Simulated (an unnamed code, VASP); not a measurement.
# HgBr (Kuzminite) in two plane-wave programs, part 2 of 3

One calculation is typed for both programs; each brings its own data sets and cutoff. How far apart do they land? The cell is taken from a series of VASP runs on this material, whose earlier steps may have relaxed, scaled or displaced it; both programs get it as it stands.

VASP 6.6.1 and the unnamed code.

So far: Starting point; the unnamed code: zone-centre phonons, PBEsol.

In doubt: the program warns that the response may not be converged on this k-mesh, which bears on dielectric and field responses.

## (3) VASP: zone-centre phonons, PBEsol

Level of this step: PBEsol; plane waves and PAW (Hg, Br) (VASP).

The same cell, functional and mesh now go to VASP, with its own data sets and cutoff.

Lines of VASP's logs that name or quote its potential files are left out.

Input file INCAR:

```
SYSTEM = HgBr
PREC = Accurate
ENCUT = 450
EDIFF = 1E-08
NELM = 100
ISMEAR = 0
SIGMA = 0.03
LREAL = .FALSE.
ALGO = Normal
GGA = PS
NBANDS = 25
LORBIT = 11
LWAVE = .FALSE.
LCHARG = .FALSE.
KPAR = 4
IBRION = 8
LEPSILON = .TRUE.
ISIF = 2
```

Input file POSCAR:

```
HgBr
1.0
   -2.3012768394      2.3012768394      5.6105694391
    2.3012768394     -2.3012768394      5.6105694391
    2.3012768394      2.3012768394     -5.6105694391
Hg Br
2 2
Direct
    0.8844375500      0.8844375500      0.0000000000
    0.1155624500      0.1155624500      0.0000000000
    0.6547355205      0.6547355205      0.0000000000
    0.3452644795      0.3452644795      0.0000000000
```

Input file KPOINTS:

```
Automatic mesh
0
Gamma
6 6 6
0 0 0
```

PAW data sets: Hg and Br (PBE family, release 64).

On the command line:

```bash
$ mpirun -np 4 vasp_std
```

Log:

```text
[banner, memory and clock lines left out]
running    4 mpi-ranks, on    1 nodes
 distrk:  each k-point on    1 cores,    4 groups
 distr:  one band on    1 cores,    1 groups

 POSCAR found type information on POSCAR HgBr
 POSCAR found :  2 types and       4 ions
|                                                                             |
|               ----> ADVICE to this user running VASP <----                  |
|                                                                             |
|     You enforced a specific xc type in the INCAR file but a different       |
|     [... a line on the potential file left out ...]
|     I HOPE YOU KNOW WHAT YOU ARE DOING!                                     |
|                                                                             |

 LDA part: xc-table for (Slater+PW92), standard interpolation
 POSCAR, INCAR and KPOINTS ok, starting setup
 FFT: planning ... GRIDC
 FFT: planning ... GRID_SOFT
 FFT: planning ... GRID
 WAVECAR not read
 entering main loop
       N       E                     dE             d eps       ncg     rms          rms(c)
DAV:   1     0.249394491524E+03    0.24939E+03   -0.16418E+04  1500   0.121E+03
DAV:   2     0.801560041655E+01   -0.24138E+03   -0.23454E+03  1707   0.297E+02
DAV:   3    -0.688078566882E+01   -0.14896E+02   -0.14834E+02  1793   0.720E+01
DAV:   4    -0.700895749822E+01   -0.12817E+00   -0.12803E+00  1694   0.681E+00
DAV:   5    -0.700967272205E+01   -0.71522E-03   -0.71504E-03  1773   0.530E-01    0.892E+00
DAV:   6    -0.641682862719E+01    0.59284E+00   -0.11097E+00  1956   0.127E+01    0.660E+00
DAV:   7    -0.638985689256E+01    0.26972E-01   -0.50367E-01  1595   0.416E+00    0.304E+00
DAV:   8    -0.638622894927E+01    0.36279E-02   -0.87854E-02  1644   0.301E+00    0.485E-01
DAV:   9    -0.638379068733E+01    0.24383E-02   -0.14150E-02  1644   0.136E+00    0.151E-01
DAV:  10    -0.638380054377E+01   -0.98564E-05   -0.11383E-03  1725   0.253E-01    0.596E-02
DAV:  11    -0.638379440405E+01    0.61397E-05   -0.23234E-04  1644   0.132E-01    0.339E-02
DAV:  12    -0.638379841816E+01   -0.40141E-05   -0.37376E-05  1660   0.387E-02    0.141E-02
DAV:  13    -0.638379765806E+01    0.76009E-06   -0.38673E-06  1627   0.151E-02    0.626E-03
DAV:  14    -0.638379754592E+01    0.11214E-06   -0.76488E-07  1706   0.658E-03    0.103E-03
DAV:  15    -0.638379754725E+01   -0.13256E-08   -0.11406E-07  1631   0.258E-03    0.679E-04
DAV:  16    -0.638379754564E+01    0.16130E-08   -0.27288E-09   865   0.294E-04
   1 F= -.63837975E+01 E0= -.63837975E+01  d E =-.110538E-19
 Linear response reoptimize wavefunctions to high precision
DAV:   1    -0.638379754791E+01   -0.22746E-08   -0.16815E-09  1234   0.224E-04
DAV:   2    -0.638379754796E+01   -0.45475E-10   -0.62371E-11   811   0.476E-05
 Linear response G [H, r] |phi>, progress :
  Direction:   1
       N       E                     dE             d eps       ncg     rms
RMM:   1    -0.197232068159E+03   -0.19723E+03   -0.56467E+01  2920   0.781E+01
RMM:   2    -0.184130873822E+03    0.13101E+02   -0.99578E+00  2386   0.168E+01
RMM:   3    -0.184188259229E+03   -0.57385E-01   -0.10889E-01  2473   0.153E+00
RMM:   4    -0.184188933482E+03   -0.67425E-03   -0.23463E-03  2542   0.183E-01
RMM:   5    -0.184188927931E+03    0.55507E-05   -0.88201E-05  2593   0.256E-02
RMM:   6    -0.184188925731E+03    0.22001E-05   -0.10000E-05  2655   0.457E-03
RMM:   7    -0.184188925464E+03    0.26704E-06   -0.23643E-05  2368   0.174E-03
RMM:   8    -0.184188925355E+03    0.10963E-06   -0.60889E-05  1789   0.131E-03
RMM:   9    -0.184188925519E+03   -0.16442E-06   -0.90592E-05  1539   0.126E-03
RMM:  10    -0.184188925523E+03   -0.45300E-08   -0.58775E-05  1435   0.125E-03
RMM:  11    -0.184188925833E+03   -0.30915E-06   -0.22885E-05  1389   0.125E-03
 Linear response G [H, r] |phi>, progress :
  Direction:   2
       N       E                     dE             d eps       ncg     rms
RMM:   1    -0.196838603508E+03   -0.19684E+03   -0.33681E+01  2936   0.785E+01
RMM:   2    -0.183989434657E+03    0.12849E+02   -0.10318E+01  2395   0.168E+01
RMM:   3    -0.184044805715E+03   -0.55371E-01   -0.12274E-01  2474   0.155E+00
RMM:   4    -0.184045013466E+03   -0.20775E-03   -0.30991E-03  2546   0.188E-01
RMM:   5    -0.184044969195E+03    0.44271E-04   -0.18769E-04  2580   0.268E-02
RMM:   6    -0.184044962208E+03    0.69866E-05   -0.52902E-05  2651   0.452E-03
RMM:   7    -0.184044962774E+03   -0.56551E-06   -0.58118E-05  2359   0.148E-03
RMM:   8    -0.184044958892E+03    0.38817E-05   -0.88342E-05  1790   0.101E-03
RMM:   9    -0.184044960476E+03   -0.15840E-05   -0.83334E-05  1552   0.949E-04
RMM:  10    -0.184044961549E+03   -0.10727E-05   -0.59737E-05  1417   0.943E-04
RMM:  11    -0.184044960231E+03    0.13180E-05   -0.84945E-05  1377   0.941E-04
 Linear response G [H, r] |phi>, progress :
  Direction:   3
[...]
RMM:   6    -0.147422973566E+01   -0.14554E-02   -0.12361E-04  3777   0.555E-02    0.191E-02
RMM:   7    -0.147644122863E+01   -0.22115E-02   -0.35467E-05  3724   0.303E-02    0.673E-03
RMM:   8    -0.147649387958E+01   -0.52651E-04   -0.11642E-06  3775   0.525E-03    0.283E-03
RMM:   9    -0.147661834430E+01   -0.12446E-03   -0.76000E-07  3671   0.444E-03    0.427E-04
[...]
RMM:  10    -0.297162555012E+01   -0.53651E-04    0.16095E-06  2306   0.322E-03    0.125E-03
RMM:  11    -0.297163151545E+01   -0.59653E-05    0.61591E-07  2195   0.130E-03    0.152E-04
RMM:  12    -0.297162772473E+01    0.37907E-05    0.65571E-07  2451   0.377E-04    0.170E-04
RMM:  13    -0.297162756020E+01    0.16453E-06    0.86889E-07  1971   0.311E-04    0.527E-05
RMM:  14    -0.297162814068E+01   -0.58048E-06   -0.28573E-07  1479   0.105E-04    0.252E-05
RMM:  15    -0.297162772585E+01    0.41484E-06    0.10751E-07  1152   0.970E-05    0.298E-06
 change of polarisation eV/A/(eV/A) component  3 :     0.219     0.349     5.620
 dielectric tensor                  component  3 :     0.334     0.531     9.556
 Linear response DOF=           4
 Linear response progress:
  Degree of freedom:   1/  4
       N       E                     dE             d eps       ncg     rms          rms(c)
RMM:   1    -0.383329850782E+00   -0.38333E+00   -0.15810E-01  5606   0.230E+00
RMM:   2    -0.382235383622E+00    0.10945E-02   -0.14190E-03  5325   0.254E-01    0.553E-02
RMM:   3    -0.381629619544E+00    0.60576E-03   -0.83707E-05  5317   0.452E-02    0.322E-02
RMM:   4    -0.381122772805E+00    0.50685E-03   -0.53874E-05  5390   0.362E-02    0.105E-02
RMM:   5    -0.381046731488E+00    0.76041E-04   -0.22605E-06  5607   0.830E-03    0.978E-04
RMM:   6    -0.381034231360E+00    0.12500E-04   -0.14556E-07  5433   0.175E-03    0.502E-04
RMM:   7    -0.381032670003E+00    0.15614E-05   -0.12533E-08  5639   0.798E-04    0.943E-05
RMM:   8    -0.381032743320E+00   -0.73317E-07   -0.15717E-09  5778   0.122E-04    0.567E-05
RMM:   9    -0.381032626625E+00    0.11669E-06   -0.11872E-09  5521   0.105E-04    0.835E-06
RMM:  10    -0.381032686068E+00   -0.59443E-07   -0.12264E-09  5858   0.317E-05    0.271E-06
RMM:  11    -0.381032728795E+00   -0.42727E-07   -0.12602E-09  5231   0.230E-05    0.876E-07
RMM:  12    -0.381032734886E+00   -0.60908E-08   -0.85982E-10  4363   0.201E-05    0.140E-07
 first order change of Fermi-energy  -0.72027E-05
 force on displaced ion       1 direction 1 :  -0.576  -0.000   0.000
 Born effective charge ion    1 direction 1 :   1.448   0.000   0.000
 Linear response progress:
  Degree of freedom:   2/  4
       N       E                     dE             d eps       ncg     rms          rms(c)
RMM:   1    -0.387689458089E+00   -0.38769E+00   -0.14640E-01  2447   0.234E+00
RMM:   2    -0.384809719559E+00    0.28797E-02   -0.24923E-03  2291   0.302E-01    0.184E-01
RMM:   3    -0.384113347142E+00    0.69637E-03   -0.18805E-04  2468   0.649E-02    0.123E-01
RMM:   4    -0.383510683440E+00    0.60266E-03   -0.68038E-05  2431   0.399E-02    0.327E-02
RMM:   5    -0.383399339368E+00    0.11134E-03   -0.50562E-06  2468   0.142E-02    0.457E-03
RMM:   6    -0.383417736901E+00   -0.18398E-04   -0.28869E-07  2461   0.282E-03    0.158E-03
RMM:   7    -0.383425991978E+00   -0.82551E-05   -0.19156E-08  2399   0.110E-03    0.254E-04
RMM:   8    -0.383427052390E+00   -0.10604E-05   -0.66460E-09  2439   0.354E-04    0.123E-04
RMM:   9    -0.383427301912E+00   -0.24952E-06   -0.37971E-09  2398   0.221E-04    0.312E-05
RMM:  10    -0.383427429450E+00   -0.12754E-06   -0.46440E-10  2432   0.663E-05    0.118E-05
RMM:  11    -0.383427440980E+00   -0.11530E-07   -0.15072E-10  2432   0.430E-05    0.364E-06
RMM:  12    -0.383427434453E+00    0.65270E-08    0.73414E-10  2382   0.277E-05    0.144E-06
 first order change of Fermi-energy   0.40035E+00
 force on displaced ion       1 direction 3 :  -0.000  -0.000 -15.208
 Born effective charge ion    1 direction 3 :   0.000   0.000   2.549
 Linear response progress:
  Degree of freedom:   3/  4
       N       E                     dE             d eps       ncg     rms          rms(c)
RMM:   1    -0.145768284415E+00   -0.14577E+00    0.75252E-02  7440   0.150E+00
RMM:   2    -0.144747487201E+00    0.10208E-02   -0.20696E-03  5200   0.230E-01    0.438E-02
RMM:   3    -0.144864146754E+00   -0.11666E-03   -0.37113E-05  5432   0.285E-02    0.244E-02
RMM:   4    -0.145021400885E+00   -0.15725E-03   -0.12904E-05  5526   0.179E-02    0.400E-03
RMM:   5    -0.145038692767E+00   -0.17292E-04   -0.38722E-07  5573   0.344E-03    0.171E-03
RMM:   6    -0.145036009249E+00    0.26835E-05   -0.43605E-08  5654   0.889E-04    0.645E-04
RMM:   7    -0.145035958926E+00    0.50323E-07   -0.12064E-08  5606   0.510E-04    0.847E-05
RMM:   8    -0.145035699229E+00    0.25970E-06   -0.61505E-09  5683   0.919E-05    0.314E-05
RMM:   9    -0.145035611514E+00    0.87716E-07   -0.65518E-09  5552   0.618E-05    0.664E-06
RMM:  10    -0.145035627708E+00   -0.16194E-07   -0.64417E-09  5376   0.229E-05    0.427E-06
RMM:  11    -0.145035649530E+00   -0.21822E-07   -0.52446E-09  4853   0.212E-05    0.310E-07
RMM:  12    -0.145035647700E+00    0.18296E-08   -0.14349E-08  3215   0.188E-05    0.148E-07
 first order change of Fermi-energy  -0.38549E-04
 force on displaced ion       3 direction 1 :  -1.272  -0.000   0.001
 Born effective charge ion    3 direction 1 :  -1.447   0.000  -0.000
 Linear response progress:
  Degree of freedom:   4/  4
       N       E                     dE             d eps       ncg     rms          rms(c)
RMM:   1    -0.149701551779E+00   -0.14970E+00    0.11104E-01  3311   0.160E+00
RMM:   2    -0.149732158135E+00   -0.30606E-04   -0.20503E-03  2312   0.259E-01    0.179E-01
RMM:   3    -0.149905986289E+00   -0.17383E-03   -0.13688E-04  2338   0.564E-02    0.111E-01
RMM:   4    -0.150111637956E+00   -0.20565E-03   -0.54478E-05  2365   0.329E-02    0.230E-02
RMM:   5    -0.150094793357E+00    0.16845E-04   -0.18314E-06  2442   0.812E-03    0.559E-03
RMM:   6    -0.150074752783E+00    0.20041E-04   -0.46158E-07  2340   0.276E-03    0.171E-03
RMM:   7    -0.150076366695E+00   -0.16139E-05   -0.36017E-08  2462   0.785E-04    0.439E-04
RMM:   8    -0.150077177468E+00   -0.81077E-06   -0.17923E-08  2414   0.294E-04    0.701E-05
RMM:   9    -0.150077097178E+00    0.80290E-07   -0.35634E-09  2470   0.963E-05    0.369E-05
RMM:  10    -0.150077218704E+00   -0.12153E-06   -0.15676E-09  2431   0.637E-05    0.891E-06
RMM:  11    -0.150077183676E+00    0.35028E-07    0.12217E-09  2491   0.315E-05    0.291E-06
RMM:  12    -0.150077179275E+00    0.44011E-08    0.21163E-09  2220   0.238E-05    0.102E-06
 first order change of Fermi-energy   0.98415E-01
 force on displaced ion       3 direction 3 :   0.000   0.000  -6.025
 Born effective charge ion    3 direction 3 :   0.000   0.000  -2.551
 Born effective charges drift removed
 Linear response finished
```

(Continued in part 3 of 3.)

[Lines on the potential files, build, host, timing and source positions are cut from VASP's logs without a mark.]

[Logs are printed without paths, hosts, clocks, repeated set-up lines and the standing remarks that a program may print on its own settings, such as how far it seeks lower states.]

[Hosts, paths, dates, database ids (printed as entryN), source tags and the programs' standing remarks are cut or masked in the printed files.]
